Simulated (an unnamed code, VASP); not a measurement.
# SiO2 in two plane-wave programs, part 2 of 2

Wanted: the spread between two codes on one cell, functional and k mesh. The cell is taken from a series of runs on this material, whose earlier steps may have relaxed, scaled, displaced or heated it; both programs get it as it stands.

VASP 6.6.1 and the unnamed code.

So far: Set-up; the unnamed code: single point, HSE06.

**3. VASP: single point, HSE06**

Level of this step: HSE06; plane waves and PAW (Si, O) (VASP).

The same cell, functional and mesh now go to VASP, with its own data sets.

Lines of VASP's logs that name or quote its potential files are left out.

The run reads the wave functions of an earlier VASP run, which isn't shown here.

File INCAR:

```
SYSTEM = SiO2
PREC = Accurate
ENCUT = 520
EDIFF = 1E-06
NELM = 100
ISMEAR = 0
SIGMA = 0.01
LREAL = .FALSE.
ALGO = Normal
LHFCALC = .TRUE.
AEXX = 0.25
GGA = PE
HFSCREEN = 0.208
LASPH = .TRUE.
NBANDS = 44
PRECFOCK = Fast
LORBIT = 11
LWAVE = .FALSE.
LCHARG = .FALSE.
KPAR = 8
NCORE = 2
ISIF = 2
```

File POSCAR:

```
SiO2
1.0
   -5.1595850000      4.0187395000      2.4782500000
    5.1595850000     -4.0187395000      2.4782500000
    5.1595850000      4.0187395000     -2.4782500000
Si O
4 8
Direct
    0.8609920026      0.6059280575      0.4641944468
    0.1417336107      0.3967975558      0.5358055532
    0.8609920026      0.8967975558      0.7550639451
    0.1417336107      0.1059280575      0.2449360549
    0.8953580643      0.7787793937      0.2846405825
    0.4941388112      0.6107174818      0.7153594175
    0.8953580643      0.1107174818      0.6165786706
    0.4941388112      0.2787793937      0.3834213294
    0.9719919396      0.7902013510      0.6817905887
    0.1084107623      0.2902013510      0.3182094113
    0.0729961603      0.5729961603      0.5000000000
    0.0729961603      0.0729961603      0.0000000000
```

File KPOINTS:

```
Automatic mesh
0
Gamma
4 4 4
0 0 0
```

PAW data sets: Si and O (PBE family, release 64).

The run is started by

```sh
mpirun -np 16 vasp_std
```

Numbers of over 12 decimals in the logs are rounded to 6 here.

The program printed:

```text
[banner, memory and clock lines left out]
running   16 mpi-ranks, on    1 nodes
 distrk:  each k-point on    2 cores,    8 groups
 distr:  one band on    2 cores,    1 groups

 POSCAR found type information on POSCAR SiO
 POSCAR found :  2 types and      12 ions
 LDA part: xc-table for (Slater+PW92), standard interpolation
 found WAVECAR, reading the header
 POSCAR, INCAR and KPOINTS ok, starting setup
 FFT: planning ... GRIDC
 FFT: planning ... GRID_SOFT
 FFT: planning ... GRID
 reading WAVECAR
 the WAVECAR file was read successfully
 initial charge from wavefunction
 entering main loop
       N       E                     dE             d eps       ncg     rms          rms(c)
DAV:   1    -0.116516702137E+03   -0.11652E+03   -0.18204E+00  1808   0.796E+00    0.645E+00
DAV:   2    -0.116530197704E+03   -0.13496E-01   -0.72571E-02  1928   0.130E+00    0.473E+00
DAV:   3    -0.116523942832E+03    0.62549E-02   -0.67916E-03  1976   0.377E-01    0.286E+00
DAV:   4    -0.116522606970E+03    0.13359E-02   -0.20422E-03  1920   0.190E-01    0.163E+00
DAV:   5    -0.116522168066E+03    0.43890E-03   -0.22716E-04  1960   0.880E-02    0.925E-01
DAV:   6    -0.116522008926E+03    0.15914E-03   -0.71449E-05  1880   0.581E-02    0.526E-01
DAV:   7    -0.116521955412E+03    0.53513E-04   -0.20251E-05  1872   0.322E-02    0.300E-01
DAV:   8    -0.116521935278E+03    0.20135E-04   -0.61072E-06  1832   0.168E-02    0.171E-01
DAV:   9    -0.116521927186E+03    0.80914E-05   -0.22476E-06  1272   0.963E-03    0.981E-02
DAV:  10    -0.116521923661E+03    0.35255E-05   -0.11477E-06  1208   0.690E-03    0.554E-02
DAV:  11    -0.116521921957E+03    0.17039E-05   -0.35577E-07  1208   0.379E-03    0.317E-02
DAV:  12    -0.116521921061E+03    0.89589E-06   -0.18109E-07  1192   0.273E-03
   1 F= -.11652192E+03 E0= -.11652192E+03  d E =-.278780E-56
```

From OUTCAR (step 3):

```text
ion  position               nearest neighbor table
   1  0.861  0.606  0.464-  11 1.60   8 1.61   5 1.61   9 1.62   3 3.00   4 3.04   4 3.04   2 3.12

  LATTYP: Found a body centered orthorhombic cell.
 ALAT       =     4.9565000000
 B/A-ratio  =     1.6216037526
 C/A-ratio  =     2.0819469384

 Subroutine GETGRP returns: Found  4 space group operations
 (whereof  2 operations were pure point group operations)

The static configuration has the point symmetry C_2 .
 The point group associated with its full space group is C_2v.

 Found     18 irreducible k-points:

   k-points           NKPTS =     18   k-points in BZ     NKDIM =     64   number of bands    NBANDS=     44

   dimension x,y,z NGX =    54 NGY =   54 NGZ =   54
   dimension x,y,z NGXF=   108 NGYF=  108 NGZF=  108

   ENCUT  =  520.0 eV  38.22 Ry    6.18 a.u.  13.00 13.00 13.00*2*pi/ulx,y,z

   NELECT =      64.0000    total number of electrons

 k-points in reciprocal lattice and weights: Automatic mesh
   0.00000000  0.00000000  0.00000000       0.016
   0.25000000  0.00000000 -0.00000000       0.062
   0.50000000  0.00000000 -0.00000000       0.031
   0.00000000  0.25000000 -0.00000000       0.062
   0.25000000  0.25000000 -0.00000000       0.125
   0.50000000  0.25000000  0.00000000       0.125
  -0.25000000  0.25000000 -0.00000000       0.062
   0.00000000  0.50000000 -0.00000000       0.031
   0.25000000  0.50000000 -0.00000000       0.125
[...]
-0.25000000 -0.25000000  0.25000000       0.031
   0.50000000  0.50000000  0.50000000       0.016

  exchange ACFDT corr.  =         0.00000000  see jH, gK, PRB 81, 115126

 average (electrostatic) potential at core
       1 -85.2273       2 -85.2273       3 -85.2273       4 -85.2273       5 -68.5820
       6 -68.5819       7 -68.5820       8 -68.5820       9 -68.6108      10 -68.6108
      11 -68.6729      12 -68.6729

 E-fermi :  -2.5075

 k-point     1 :       0.0000    0.0000    0.0000
  band No.  band energies     occupation
    ...
     28      -3.6578      2.00000
     29      -3.4418      2.00000
     30      -3.0918      2.00000
     31      -3.0047      2.00000
     32      -2.9331      2.00000
     33       4.9377      0.00000
     34       8.3988      0.00000
     35       8.4775      0.00000
     36       8.8886      0.00000
     37       9.0209      0.00000
    ...

 k-point     2 :       0.2500    0.0000   -0.0000
  band No.  band energies     occupation
    ...
     28      -3.4900      2.00000
     29      -3.4883      2.00000
     30      -3.2966      2.00000
     31      -3.1375      2.00000
     32      -2.7647      2.00000
     33       5.7317      0.00000
     34       8.0820      0.00000
     35       8.4700      0.00000
     36       8.5648      0.00000
     37       8.8425      0.00000
    ...

 k-point     3 :       0.5000    0.0000   -0.0000
  band No.  band energies     occupation
    ...
     28      -3.6085      2.00000
     29      -3.5674      2.00000
     30      -3.3790      2.00000
     31      -3.1015      2.00000
     32      -2.6178      2.00000
     33       7.2771      0.00000
     34       7.7137      0.00000
     35       8.0733      0.00000
     36       8.4198      0.00000
     37       8.4283      0.00000
    ...

  Total       -0.6289994      1.3102326      2.6490096      0.0000000      0.0000000      0.0000000
  in kB       -4.9028780     10.2129039     20.6483034      0.0000000      0.0000000      0.0000000
  external PRESSURE =       8.6527765 kB  Pullay stress =       0.0000000 kB

  energy-cutoff  :      520.00
  volume of cell :      205.55
      direct lattice vectors                 reciprocal lattice vectors
    -5.159585000  4.018739500  2.478250000     0.000000000  0.124417121  0.201755271
     5.159585000 -4.018739500  2.478250000     0.096907019  0.000000000  0.201755271
     5.159585000  4.018739500 -2.478250000     0.096907019  0.124417121  0.000000000

 POSITION                                       TOTAL-FORCE (eV/Angst)
 -----------------------------------------------------------------------------------
      1.07903      2.89051      2.48500        -0.107489      0.069617      0.001340
      4.08056      1.12823      0.00675         0.107489     -0.069617      0.001340
      4.08056      2.89051      2.48500         0.107489      0.069617      0.001340
      1.07903      1.12823      0.00675        -0.107489     -0.069617      0.001340
      0.86713      1.61240      3.44352         0.008528     -0.009227     -0.008371
      4.29246      2.40634      0.96527        -0.008528      0.009227     -0.008371
     -0.86713      5.63114      0.96527        -0.008528     -0.009227     -0.008371
      0.86713      2.40634      0.96527         0.008528      0.009227     -0.008371
      2.57979      3.47051      2.67751        -0.000000      0.036378      0.005555
      2.57979      0.54823      0.19926        -0.000000     -0.036378      0.005555
      5.15958      0.00000      0.36181        -0.000000      0.000000      0.008506
      0.00000      0.00000      0.36181        -0.000000      0.000000      0.008506
 -----------------------------------------------------------------------------------
    total drift:                                0.000001     -0.000012      0.000307

  FREE ENERGIE OF THE ION-ELECTRON SYSTEM (eV)
  ---------------------------------------------------
  free  energy   TOTEN  =      -116.5219210609 eV

  energy  without entropy=     -116.5219210609  energy(sigma->0) =     -116.52192106

 total charge
# of ion       s       p       d       tot
------------------------------------------
    1        0.657   1.022   0.000   1.679
    2        0.657   1.022   0.000   1.679
    3        0.657   1.022   0.000   1.679
    4        0.657   1.022   0.000   1.679
    5        1.558   3.732   0.000   5.290
    6        1.558   3.732   0.000   5.290
    7        1.558   3.732   0.000   5.290
    8        1.558   3.732   0.000   5.290
    9        1.558   3.714   0.000   5.272
   10        1.558   3.714   0.000   5.272
   11        1.553   3.749   0.000   5.302
   12        1.553   3.749   0.000   5.302
--------------------------------------------------
tot         15.081  33.943   0.000  49.024

[... 3 further parts left out ...]
```

The run ends at a pressure of 0.87 GPa, with forces up to 0.13 eV/Å.

**4. Differences**

Known differences besides the potentials themselves: exact exchange at q = 0 is treated differently, which shows on coarse meshes; VASP keeps PBE cores, the unnamed code makes them for the functional; fixed occupations in the unnamed code, narrow Gaussian smearing in VASP; the cutoff is 420 eV in the unnamed code and 520 eV in VASP; VASP takes a coarser grid for exact exchange (PRECFOCK = Fast). Total energies have different zeros and are not compared.

Compared:

```
              quantity  unnamed  VASP  difference
gap on the k mesh (eV)   7.553  7.556      -0.002
```

A gap on the mesh is an upper bound, since the band edges may lie between its points.

**5. Results**

```json
{"difference in gap on the k mesh (single point, HSE06)": "-0.0022 eV"}
```

The difference in gap on the k mesh is -0.0022 eV (single point, HSE06), within the 0.08 eV picked in this series as the mark of a large difference. How closely two codes agree says nothing of how well the functional describes the real material.

[Lines on the potential files, build, host, timing and source positions are cut from VASP's logs without a mark.]

[Logs are printed without paths, hosts, clocks, repeated set-up lines and the standing remarks that a program may print on its own settings, such as how far it seeks lower states.]

[Hosts, paths, dates, database ids (printed as entryN), source tags and the programs' standing remarks are cut or masked in the printed files.]

[VASP runs that did not converge can be left out without a line of their own.]
